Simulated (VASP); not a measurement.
# Lattice vibrations of WC (Qusongite)

Aim: the phonon dispersion and thermal properties of WC (Qusongite). The start is a cell from a database of measured crystal structures.

Calculated with VASP 6.6.1; PBEsol; plane waves and PAW (W, C).

Report form: the programs' logs are mostly left out.

**1. The structure**

Symmetry: P-6m2, No. 187, hexagonal system. The conventional cell has a = 2.907 Å, b = 2.907 Å, c = 2.837 Å, α = 90.00°, β = 90.00°, γ = 120.00°. Nearest to W lie 6 C at 2.20 Å. Nearest to C lie 6 W at 2.20 Å. Farther neighbours are not listed.

Structure file:

```
W C
1.0
     2.90650    0.00000    0.00000
    -1.45325    2.51710    0.00000
     0.00000    0.00000    2.83660
W C
1 1
Direct
  0.00000 0.00000 0.00000
  0.66667 0.33333 0.50000
```

**2. Relax the host**

The later steps need the crystal at this functional's own lattice; a raised cutoff keeps the stress reliable while the cell changes.

Contents of INCAR:

```
SYSTEM = WC
PREC = Accurate
ENCUT = 520
EDIFF = 1E-06
NELM = 120
ISMEAR = 0
SIGMA = 0.05
LREAL = .FALSE.
ALGO = Normal
GGA = PS
NBANDS = 11
LASPH = .TRUE.
LORBIT = 11
LWAVE = .FALSE.
LCHARG = .FALSE.
KPAR = 4
IBRION = 2
NSW = 40
ISIF = 3
EDIFFG = -0.02
POTIM = 0.4
```

Contents of POSCAR:

```
WC
1.0
    2.9065000000      0.0000000000      0.0000000000
   -1.4532500000      2.5171028361      0.0000000000
    0.0000000000      0.0000000000      2.8366000000
W C
1 1
Direct
    0.0000000000      0.0000000000      0.0000000000
    0.6666666667      0.3333333333      0.5000000000
```

Contents of KPOINTS:

```
Automatic mesh
0
Gamma
7 7 7
0 0 0
```

The projector-augmented-wave data sets are W and C (PBE family, release 64).

On the command line:

```
> mpirun -np 4 vasp_std
```

The job ended after 4 s (4 MPI ranks of AMD EPYC 9R45, shared host; peak memory 0.48 GiB).

The k-mesh is coarse for a metal. The PAW data sets were made with PBE, which is usual practice but a small mismatch for other functionals. The data set W keeps the semicore shell frozen, which is cheaper and a little less accurate. The run keeps the 12 symmetry operations of its start, so it cannot find a distortion of lower symmetry.

Relaxation path:

| step | energy less that of the first step (eV) | largest force (eV/Å) | pressure (GPa) | volume (Å³) |
| --- | --- | --- | --- | --- |
| 1 | 0.0000 | 0.0000 | -3.70 | 20.75 |
| 2 | 0.0084 | 0.0000 | 8.63 | 20.18 |
| 3 | -0.0021 | 0.0000 | -0.02 | 20.57 |

| conventional cell, symmetrised | before | after | change |
| --- | --- | --- | --- |
| a (Å) | 2.907 | 2.899 | -0.3 % |
| b (Å) | 2.907 | 2.899 | -0.3 % |
| c (Å) | 2.837 | 2.827 | -0.3 % |
| volume (Å³/atom) | 10.38 | 10.29 | -0.9 % |

The relaxed structure:

```cif
data_structure
_symmetry_space_group_name_H-M 'P 1'
_symmetry_Int_Tables_number 1
_cell_length_a 2.8988
_cell_length_b 2.8988
_cell_length_c 2.8270
_cell_angle_alpha 90.000
_cell_angle_beta 90.000
_cell_angle_gamma 120.000
_cell_volume 20.57
loop_
_atom_site_label
_atom_site_type_symbol
_atom_site_fract_x
_atom_site_fract_y
_atom_site_fract_z
_atom_site_occupancy
W1 W 0.00000 0.00000 0.00000 1
C2 C 0.66667 0.33333 0.50000 1
```

This step gave:

```
electronic cycles       : 24
electrons               : 10
free energy (TOTEN)     : -23.98 eV
energy at zero smearing : -23.98 eV
Fermi energy            : 8.36 eV
pressure                : -0.02148 GPa
metallic                : yes
```

The run ended after 3 ionic steps, 0.002 eV below its first step, once forces and stress met EDIFFG = -0.02.

**3. Tight relaxation**

Force constants are second derivatives, so residual forces and stress must first be far smaller than in an ordinary relaxation. Mesh or cutoff differ from the step before, as the input shows, which can move the cell too.

Contents of INCAR:

```
SYSTEM = WC
PREC = Accurate
ENCUT = 480
EDIFF = 1E-08
NELM = 120
ISMEAR = 1
SIGMA = 0.2
LREAL = .FALSE.
ALGO = Fast
GGA = PS
NBANDS = 11
LASPH = .TRUE.
LORBIT = 11
LWAVE = .FALSE.
LCHARG = .FALSE.
KPAR = 4
IBRION = 1
NSW = 30
ISIF = 3
EDIFFG = -0.002
POTIM = 0.4
```

Contents of POSCAR:

```
WC
1.0
    2.8988447335      0.0000000000      0.0000000000
   -1.4494223668      2.5104731809      0.0000000000
    0.0000000000      0.0000000000      2.8269877984
W C
1 1
Direct
    0.0000000000      0.0000000000      0.0000000000
    0.6666666667      0.3333333333      0.5000000000
```

Contents of KPOINTS:

```
Automatic mesh
0
Gamma
13 13 12
0 0 0
```

On the command line:

```
> mpirun -np 4 vasp_std
```

Elapsed: 17 s, on 4 MPI ranks; peak memory 0.65 GiB; 55 s of CPU time.

Little changed from the start: no atom moved by 0.005 Å and no cell edge by 0.1 %.

This step gave:

* electronic cycles: 47
* Fermi energy: 8.286 eV
* pressure: -4.04e-4 GPa

The run ended after 5 ionic steps, 0.000 eV below its first step, once forces and stress met EDIFFG = -0.002.

**4. Force constants in the supercell**

System of this step: WC (Qusongite). The cell holds 54 atoms: 27 W and 27 C. Cell: a = 8.691 Å, b = 8.691 Å, c = 8.481 Å, α = 90.0°, β = 90.0°, γ = 120.0°. It derives from WC (Qusongite).

Each independent atom is moved by 0.015 Å both ways; the forces give the force constants out to half the supercell.

Contents of INCAR:

```
SYSTEM = WC
PREC = Accurate
ENCUT = 480
EDIFF = 1E-07
NELM = 120
ISMEAR = 1
SIGMA = 0.2
LREAL = Auto
ALGO = Fast
GGA = PS
NBANDS = 172
LASPH = .TRUE.
LWAVE = .FALSE.
LCHARG = .FALSE.
KPAR = 4
IBRION = 6
NSW = 1
NFREE = 2
POTIM = 0.015
ISIF = 0
ADDGRID = .TRUE.
```

Contents of POSCAR:

```
WC
1.0
    8.6914049877      0.0000000000      0.0000000000
   -4.3457024940      7.5269775141      0.0000000000
    0.0000000000      0.0000000000      8.4810387039
W C
27 27
Direct
    0.0000000000      0.0000000000      0.0000000000
    0.0000000000      0.0000000000      0.3333333333
    0.0000000000      0.0000000000      0.6666666667
    0.0000000000      0.3333333333      0.0000000000
    0.0000000000      0.3333333333      0.3333333333
    0.0000000000      0.3333333333      0.6666666667
    0.0000000000      0.6666666667      0.0000000000
    0.0000000000      0.6666666667      0.3333333333
    0.0000000000      0.6666666667      0.6666666667
    0.3333333333      0.0000000000      0.0000000000
    0.3333333333      0.0000000000      0.3333333333
    0.3333333333      0.0000000000      0.6666666667
    0.3333333333      0.3333333333      0.0000000000
    0.3333333333      0.3333333333      0.3333333333
    0.3333333333      0.3333333333      0.6666666667
    0.3333333333      0.6666666667      0.0000000000
    0.3333333333      0.6666666667      0.3333333333
    0.3333333333      0.6666666667      0.6666666667
    0.6666666667      0.0000000000      0.0000000000
    0.6666666667      0.0000000000      0.3333333333
    0.6666666667      0.0000000000      0.6666666667
    0.6666666667      0.3333333333      0.0000000000
    0.6666666667      0.3333333333      0.3333333333
    0.6666666667      0.3333333333      0.6666666667
    0.6666666667      0.6666666667      0.0000000000
    0.6666666667      0.6666666667      0.3333333333
    0.6666666667      0.6666666667      0.6666666667
    0.2222222222      0.1111111111      0.1666666667
    0.2222222222      0.1111111111      0.5000000000
    0.2222222222      0.1111111111      0.8333333333
    0.2222222222      0.4444444444      0.1666666667
    0.2222222222      0.4444444444      0.5000000000
    0.2222222222      0.4444444444      0.8333333333
    0.2222222222      0.7777777778      0.1666666667
    0.2222222222      0.7777777778      0.5000000000
    0.2222222222      0.7777777778      0.8333333333
    0.5555555556      0.1111111111      0.1666666667
    0.5555555556      0.1111111111      0.5000000000
    0.5555555556      0.1111111111      0.8333333333
    0.5555555556      0.4444444444      0.1666666667
    0.5555555556      0.4444444444      0.5000000000
    0.5555555556      0.4444444444      0.8333333333
    0.5555555556      0.7777777778      0.1666666667
    0.5555555556      0.7777777778      0.5000000000
    0.5555555556      0.7777777778      0.8333333333
    0.8888888889      0.1111111111      0.1666666667
    0.8888888889      0.1111111111      0.5000000000
    0.8888888889      0.1111111111      0.8333333333
    0.8888888889      0.4444444444      0.1666666667
    0.8888888889      0.4444444444      0.5000000000
    0.8888888889      0.4444444444      0.8333333333
    0.8888888889      0.7777777778      0.1666666667
    0.8888888889      0.7777777778      0.5000000000
    0.8888888889      0.7777777778      0.8333333333
```

Contents of KPOINTS:

```
Automatic mesh
0
Gamma
4 4 4
0 0 0
```

On the command line:

```
> mpirun -np 4 vasp_std
```

Wall time 57 min (4 MPI ranks); peak memory 12 GiB; 3.8 h of CPU time.

The last energy, forces, stress and levels in OUTCAR belong to the last displaced cell, not to the cell of POSCAR.

Numbers from this step:

| Item | Value |
| --- | --- |
| electrons | 270 |
| lowest frequency | -4.34e-6 cm⁻¹ |
| highest frequency | 791.0 cm⁻¹ |
| dynamically stable | yes |
| zero point energy | 80.19 meV/atom |
| heat capacity 300 | 17.28 J/K/mol of atoms |
| entropy 300 | 15.81 J/K/mol of atoms |

No long-range dipole term. Phonon branches along the path, in cm⁻¹:

| point | branch 1 | branch 2 | branch 3 | branch 4 | branch 5 | branch 6 |
| --- | --- | --- | --- | --- | --- | --- |
| Γ | 0 | 0 | 0 | 602 | 633 | 633 |
| 0.47 of the way | 117 | 131 | 192 | 626 | 629 | 672 |
| M | 168 | 192 | 270 | 609 | 660 | 715 |
| 0.47 of the way | 188 | 197 | 262 | 617 | 662 | 704 |
| K | 203 | 221 | 244 | 629 | 666 | 689 |
| 0.47 of the way | 152 | 160 | 224 | 625 | 642 | 685 |
| Γ | 0 | 0 | 0 | 602 | 633 | 633 |
| 0.47 of the way | 120 | 120 | 194 | 597 | 597 | 694 |
| A | 184 | 184 | 297 | 549 | 549 | 791 |
| 0.47 of the way | 201 | 208 | 272 | 591 | 609 | 754 |
| L | 211 | 231 | 249 | 640 | 676 | 697 |
| 0.47 of the way | 213 | 227 | 248 | 643 | 685 | 687 |
| H | 217 | 220 | 246 | 648 | 674 | 697 |
| 0.53 of the way | 205 | 212 | 266 | 601 | 625 | 743 |
| A | 184 | 184 | 297 | 549 | 549 | 791 |
| jump to L | 211 | 231 | 249 | 640 | 676 | 697 |
| 0.53 of the way | 189 | 221 | 253 | 623 | 644 | 728 |
| M | 168 | 192 | 270 | 609 | 660 | 715 |
| jump to K | 203 | 221 | 244 | 629 | 666 | 689 |
| 0.47 of the way | 220 | 224 | 232 | 660 | 669 | 671 |
| H | 217 | 220 | 246 | 648 | 674 | 697 |

The phonon density of states has structure finer than the step of the table below, so its rows give means over 25 cm⁻¹, whole bins alone (the curve runs from -10.1 to 816 cm⁻¹). Peaks (cm⁻¹: height): 210.0: 0.0388, 246.0: 0.0443, 619.6: 0.0434, 647.7: 0.0319, 693.0: 0.0242.

The phonon density of states by frequency; means over each step:

| frequency (cm⁻¹) | phonon density of states (states/cm⁻¹/cell) |
| --- | --- |
| 25 | 1.2e-4 |
| 50 | 4.5e-4 |
| 75 | 0.00107 |
| 100 | 0.00214 |
| 125 | 0.00395 |
| 150 | 0.00766 |
| 175 | 0.0172 |
| 200 | 0.0331 |
| 225 | 0.0238 |
| 250 | 0.0265 |
| 275 | 0.00378 |
| 300 | 2.8e-4 |
| 325 | 0 |
| 350 | 0 |
| 375 | 0 |
| 400 | 0 |
| 425 | 0 |
| 450 | 0 |
| 475 | 0 |
| 500 | 0 |
| 525 | 0 |
| 550 | 6.1e-4 |
| 575 | 0.00310 |
| 600 | 0.00895 |
| 625 | 0.0326 |
| 650 | 0.0279 |
| 675 | 0.0138 |
| 700 | 0.0202 |
| 725 | 0.00956 |
| 750 | 0.00222 |
| 775 | 0.00108 |
| 800 | 5.6e-5 |

Table of heat capacity at constant volume by temperature:

| temperature (K) | heat capacity at constant volume (J/K/mol of atoms) |
| --- | --- |
| 0 | 0 |
| 25 | 0.123 |
| 50 | 1.53 |
| 75 | 4.11 |
| 100 | 6.45 |
| 125 | 8.36 |
| 150 | 10.0 |
| 200 | 12.9 |
| 225 | 14.2 |
| 250 | 15.4 |
| 275 | 16.4 |
| 300 | 17.3 |
| 325 | 18.1 |
| 350 | 18.8 |
| 375 | 19.4 |
| 400 | 19.9 |
| 425 | 20.4 |
| 450 | 20.8 |
| 475 | 21.1 |
| 525 | 21.7 |
| 550 | 22.0 |
| 575 | 22.2 |
| 600 | 22.4 |
| 625 | 22.6 |
| 650 | 22.7 |
| 675 | 22.9 |
| 700 | 23.0 |
| 725 | 23.1 |
| 750 | 23.2 |
| 775 | 23.3 |
| 800 | 23.4 |
| 850 | 23.6 |
| 875 | 23.7 |
| 900 | 23.7 |
| 925 | 23.8 |
| 950 | 23.9 |
| 975 | 23.9 |
| 1000 | 24.0 |

The vibrational entropy by temperature:

| temperature (K) | vibrational entropy (J/K/mol of atoms) |
| --- | --- |
| 0 | 0 |
| 25 | 0.0360 |
| 50 | 0.442 |
| 75 | 1.54 |
| 100 | 3.06 |
| 125 | 4.71 |
| 150 | 6.38 |
| 200 | 9.67 |
| 225 | 11.3 |
| 250 | 12.8 |
| 275 | 14.3 |
| 300 | 15.8 |
| 325 | 17.2 |
| 350 | 18.6 |
| 375 | 19.9 |
| 400 | 21.2 |
| 425 | 22.4 |
| 450 | 23.6 |
| 475 | 24.7 |
| 525 | 26.8 |
| 550 | 27.9 |
| 575 | 28.8 |
| 600 | 29.8 |
| 625 | 30.7 |
| 650 | 31.6 |
| 675 | 32.5 |
| 700 | 33.3 |
| 725 | 34.1 |
| 750 | 34.9 |
| 775 | 35.6 |
| 800 | 36.4 |
| 850 | 37.8 |
| 875 | 38.5 |
| 900 | 39.2 |
| 925 | 39.8 |
| 950 | 40.5 |
| 975 | 41.1 |
| 1000 | 41.7 |

**5. What came out**

```yaml
highest_frequency: 791 cm⁻¹
lowest_frequency: -4.3e-6 cm⁻¹
zero_point_energy: 80.2 meV/atom
heat_capacity_300: 17.3 J/K/mol of atoms
entropy_300: 15.8 J/K/mol of atoms
```

What this shows: The spectrum reaches 791 cm⁻¹, and its lowest point lies at 0 cm⁻¹. No mode is imaginary, so the structure is a local minimum as far as this supercell can tell. Frequencies between the wave vectors that fit the supercell are interpolated.

[Lines on the potential files, build, host, timing and source positions are cut from VASP's logs without a mark.]

[Logs are printed without paths, hosts, clocks, repeated set-up lines and the standing remarks that a program may print on its own settings, such as how far it seeks lower states.]

[Hosts, paths, dates, database ids (printed as entryN), source tags and the programs' standing remarks are cut or masked in the printed files.]

[Runs that stopped without an error message from VASP are left out.]
